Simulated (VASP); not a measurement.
# HgPt (P4/mmm) in VASP: single point with r2SCAN

Aim: the single point of HgPt with r2SCAN.

All numbers are computed with VASP 6.6.1; they aren't measurements. Logs are shortened: lines on timing, memory, paths and dates and some standing lists are left out, and cuts for length are marked.

### 1 The cell of the first run

The structure is tetragonal, space group P4/mmm (No. 123). The conventional cell has a = 3.063 Å, b = 3.063 Å, c = 3.975 Å, α = 90.00°, β = 90.00°, γ = 90.00°. Within 4.0 Å of Hg (site symmetry 4/mmm) lie 8 Pt at 2.94 Å and 6 Hg at 3.06 to 3.98 Å. Within 4.0 Å of Pt (site symmetry 4/mmm) lie 8 Hg at 2.94 Å and 6 Pt at 3.06 to 3.98 Å.

### 2 Single point, r2SCAN (18.65 Å³/atom)

Input file POSCAR:

```
HgPt
1.0
    3.0628204468      0.0000000000      0.0000000000
    0.0000000000      3.0628204468      0.0000000000
    0.0000000000      0.0000000000      3.9753555113
Hg Pt
1 1
Direct
    0.0000000000      0.0000000000      0.0000000000
    0.5000000000      0.5000000000      0.5000000000
```

Input file INCAR.step1:

```
SYSTEM = HgPt
ALGO = Normal
EDIFF = 1E-4
ENCUT = 520
GGA = PE
ISMEAR = 0
LASPH = .TRUE.
LCHARG = .FALSE.
LREAL = .FALSE.
LWAVE = .TRUE.
NBANDS = 18
NELM = 80
PREC = Accurate
SIGMA = 0.1
```

Input file INCAR.step2:

```
SYSTEM = HgPt
ALGO = Normal
EDIFF = 1E-7
ENCUT = 520
ISIF = 2
ISMEAR = 0
ISTART = 1
LASPH = .TRUE.
LCHARG = .FALSE.
LMIXTAU = .TRUE.
LREAL = .FALSE.
LWAVE = .FALSE.
METAGGA = R2SCAN
NBANDS = 18
NELM = 80
PREC = Accurate
SIGMA = 0.1
```

Input file KPOINTS:

```
k-points
0
G
  14 14 12
  0 0 0
```

Potentials or basis: VASP PAW PBE potentials, release 64 (Hg, Pt).

Started as:

```console
cat potpaw_PBE.64/Hg/POTCAR potpaw_PBE.64/Pt/POTCAR > POTCAR
cp INCAR.step1 INCAR
mpirun -np 1 vasp_std > vasp.out
cp INCAR.step2 INCAR
mpirun -np 1 vasp_std > vasp.out
```

OUTCAR:

```text
SYSTEM = HgPt
   EDIFF = 1E-7
   ENCUT = 520
   ISIF = 2
   ISMEAR = 0
   ISTART = 1
   LASPH = .TRUE.
   LREAL = .FALSE.
   METAGGA = R2SCAN
   NELM = 80
   PREC = Accurate

 ion  position               nearest neighbor table
   1  0.000  0.000  0.000-   2 2.94   2 2.94   2 2.94   2 2.94   2 2.94   2 2.94   2 2.94   2 2.94

   2  0.500  0.500  0.500-   1 2.94   1 2.94   1 2.94   1 2.94   1 2.94   1 2.94   1 2.94   1 2.94

  LATTYP: Found a simple tetragonal cell.
 ALAT       =     3.0628204468
 C/A-ratio  =     1.2979394582

  Lattice vectors:

 A1 = (   3.0628204468,   0.0000000000,   0.0000000000)
 A2 = (   0.0000000000,   3.0628204468,   0.0000000000)
 A3 = (   0.0000000000,   0.0000000000,   3.9753555113)

Analysis of symmetry for initial positions (statically):
=====================================================================
 Subroutine PRICEL returns:
 Original cell was already a primitive cell.

 Routine SETGRP: Setting up the symmetry group for a
 simple tetragonal supercell.

 Subroutine GETGRP returns: Found 16 space group operations
 (whereof 16 operations were pure point group operations)
 out of a pool of 16 trial point group operations.

The static configuration has the point symmetry D_4h.

Analysis of symmetry for dynamics (positions and initial velocities):
=====================================================================
 Subroutine PRICEL returns:
 Original cell was already a primitive cell.

 Routine SETGRP: Setting up the symmetry group for a
 simple tetragonal supercell.

 Subroutine GETGRP returns: Found 16 space group operations
 (whereof 16 operations were pure point group operations)
 out of a pool of 16 trial point group operations.

The dynamic configuration has the point symmetry D_4h.

 Subroutine INISYM returns: Found 16 space group operations
 (whereof 16 operations are pure point group operations),
 and found     1 'primitive' translations

----------------------------------------------------------------------------------------

                                     Primitive cell

  volume of cell :      37.2923

  direct lattice vectors                    reciprocal lattice vectors
     3.062820447  0.000000000  0.000000000     0.326496449  0.000000000  0.000000000
     0.000000000  3.062820447  0.000000000     0.000000000  0.326496449  0.000000000
     0.000000000  0.000000000  3.975355511     0.000000000  0.000000000  0.251549829
[... 82 lines left out ...]
   ENCUT  =  520.0 eV  38.22 Ry    6.18 a.u.   5.69  5.69  7.39*2*pi/ulx,y,z
   NELM   =     80;   NELMIN=  2; NELMDL=  0     # of ELM steps
   EDIFF  = 0.1E-06   stopping-criterion for ELM
   LREAL  =      F    real-space projection
   EDIFFG = 0.1E-05   stopping-criterion for IOM
   NSW    =      0    number of steps for IOM
   IBRION =     -1    ionic relax: 0-MD 1-quasi-New 2-CG
   NFREE  =      0    steps in history (QN), initial steepest desc. (CG)
   ISIF   =      2    stress and relaxation
   ISYM   =      2    0-nonsym 1-usesym 2-fastsym
   POTIM  = 0.5000    time-step for ionic-motion
   TEBEG  =    0.0;   TEEND  =   0.0 temperature during run
   PSTRESS=    0.0 pullay stress
   NELECT =      22.0000    total number of electrons
   NUPDOWN=      -1.0000    fix difference up-down
   EMIN   =  10.00;   EMAX   =-10.00  energy-range for DOS
   EFERMI =   0.00;   METHOD = LEGACY
   ISMEAR =     0;   SIGMA  =   0.10  broadening in eV -4-tet -1-fermi 0-gaus
   EFERMI_NEDOS =   21; number of points for ismear=-14 and -15
   IALGO  =     38    algorithm
   IMIX   =      4    mixing-type and parameters
     AMIX     =   0.40;   BMIX     =  1.00
     AMIX_MAG =   1.60;   BMIX_MAG =  1.00
  volume/ion in A,a.u.               =      18.65       125.83
  Fermi-wavevector in a.u.,A,eV,Ry     =   1.373017  2.594627 25.649387  1.885177
  Thomas-Fermi vector in A             =   2.498572
   LORBIT       =      0    0 simple, 1 ext, 2 COOP (PROOUT), +10 PAW based schemes
   METAGGA = R2SCAN    functional components
   LHFCALC =     F    Hartree Fock is set to
   AEXX    =    0.0000 exact exchange contribution
   IVDW    =     0    specifies the selected vdW correction
   LEPSILON=     F    determine dielectric tensor
   LRPA    =     F    only Hartree local field effects (RPA)
 non-spin polarized calculation
 Gauss-broadening in eV      SIGMA  =   0.10
  energy-cutoff  :      520.00
  volume of cell :       37.29
 maximum number of plane-waves:      1022
 NGX is ok and might be reduce to    24
   NGX = 11   NGY = 11   NGZ = 15

 number of electron      22.0000004 magnetization

 Free energy of the ion-electron system (eV)
  ---------------------------------------------------
  ext. energy  EPLUGINS =         0.00000000
  ---------------------------------------------------
  free energy    TOTEN  =      -100.77864626 eV

  energy without entropy =     -100.77585946  energy(sigma->0) =     -100.77725286

 E-fermi :   5.9946     XC(G=0): -13.0787

 val. band max:        5.9875391862   @ k =   0.1429   0.0000   0.2500
 cond. band min:       6.0076380679   @ k =   0.3571   0.2143   0.5000
 fundamental gap:      0.0200988816
 Fermi energy:         5.9945660649

 k-point     1 :       0.0000    0.0000    0.0000
  band No.  band energies     occupation
      1      -3.8858      2.00000
      2      -2.5386      2.00000
      3      -2.2643      2.00000
      4      -1.0649      2.00000
      5      -1.0649      2.00000
      6      -0.5864      2.00000
[... 481 lines left out ...]
      5      -1.3589      2.00000
      6       0.2080      2.00000
[... 10 lines left out ...]
     17      19.1098      0.00000
     18      19.6173      0.00000

 [... further k-points ...]

------------------------ aborting loop because EDIFF is reached ----------------------------------------

  FORCE on cell =-STRESS in cart. coord.  units (eV):
  Direction    XX          YY          ZZ          XY          YZ          ZX
  --------------------------------------------------------------------------------------
  -------------------------------------------------------------------------------------
  Total       -1.6190457     -1.6190457     -1.5728793      0.0000000     -0.0000000      0.0000000
  in kB      -69.5585676    -69.5585676    -67.5751367      0.0000000     -0.0000000      0.0000000
  external PRESSURE =     -68.8974240 kB  Pullay stress =       0.0000000 kB

 VOLUME and BASIS-vectors are now :
 -----------------------------------------------------------------------------
  energy-cutoff  :      520.00
  volume of cell :       37.29
      direct lattice vectors                 reciprocal lattice vectors
     3.062820447  0.000000000  0.000000000     0.326496449  0.000000000  0.000000000
     0.000000000  3.062820447  0.000000000     0.000000000  0.326496449  0.000000000
     0.000000000  0.000000000  3.975355511     0.000000000  0.000000000  0.251549829

 POSITION                                       TOTAL-FORCE (eV/Angst)
 -----------------------------------------------------------------------------------
      0.00000      0.00000      0.00000         0.000000      0.000000      0.000000
      1.53141      1.53141      1.98768         0.000000      0.000000      0.000000
 -----------------------------------------------------------------------------------
    total drift:                                0.000000      0.000000     -0.000000

  FREE ENERGIE OF THE ION-ELECTRON SYSTEM (eV)
  ---------------------------------------------------
  free  energy   TOTEN  =      -100.7786462562 eV

  energy  without entropy=     -100.7758594582  energy(sigma->0) =     -100.77725286
```

OUTCAR.step1:

```text
SYSTEM = HgPt
   EDIFF = 1E-4
   ENCUT = 520
   GGA = PE
   ISMEAR = 0
   LASPH = .TRUE.
   LREAL = .FALSE.
[... 727 lines left out ...]
      0.00000      0.00000      0.00000         0.000000      0.000000      0.000000
      1.53141      1.53141      1.98768         0.000000      0.000000      0.000000
 -----------------------------------------------------------------------------------
    total drift:                                0.000000      0.000000     -0.000000

  FREE ENERGIE OF THE ION-ELECTRON SYSTEM (eV)
  ---------------------------------------------------
  free  energy   TOTEN  =        -6.1379140110 eV

  energy  without entropy=       -6.1351071130  energy(sigma->0) =       -6.13651056
```

OSZICAR.step1:

```text
N       E                     dE             d eps       ncg     rms          rms(c)
DAV:   1     0.145574436570E+03    0.14557E+03   -0.11781E+04  9344   0.120E+03
DAV:   2    -0.324372142221E+01   -0.14882E+03   -0.14036E+03  9444   0.288E+02
DAV:   3    -0.642154958862E+01   -0.31778E+01   -0.31639E+01 10478   0.462E+01
DAV:   4    -0.643342096769E+01   -0.11871E-01   -0.11870E-01 10026   0.259E+00
DAV:   5    -0.643353017269E+01   -0.10920E-03   -0.10920E-03 10034   0.280E-01    0.995E+00
DAV:   6    -0.617589096870E+01    0.25764E+00   -0.40290E-01 10332   0.939E+00    0.730E+00
DAV:   7    -0.614196609323E+01    0.33925E-01   -0.16145E-01  9768   0.338E+00    0.236E+00
DAV:   8    -0.613849539597E+01    0.34707E-02   -0.23619E-02  9664   0.122E+00    0.635E-01
DAV:   9    -0.613789243283E+01    0.60296E-03   -0.34575E-03  9552   0.767E-01    0.154E-01
DAV:  10    -0.613791401096E+01   -0.21578E-04   -0.12501E-04  7516   0.923E-02
   1 F= -.61379140E+01 E0= -.61365106E+01  d E =-.280690E-02
```

Wall time 4 min (1 thread of Intel Xeon Platinum 8488C (Sapphire Rapids), shared host); peak memory 0.29 GiB.

What came out:

- Free energy: -100.7786 eV
- Pressure: -6.9 GPa
- Band gap on the k mesh: zero (bands 11 and 12 overlap by 3.81 eV)

Stress tensor (GPa, compression positive):
```
-6.96  0.00  0.00
 0.00 -6.96  0.00
 0.00  0.00 -6.76
```

Caveat: the cell stands under tension; the PAW data sets were made with another functional, which shifts forces and pressure a little; spin-orbit coupling is left out, which moves the levels of the heavy elements.
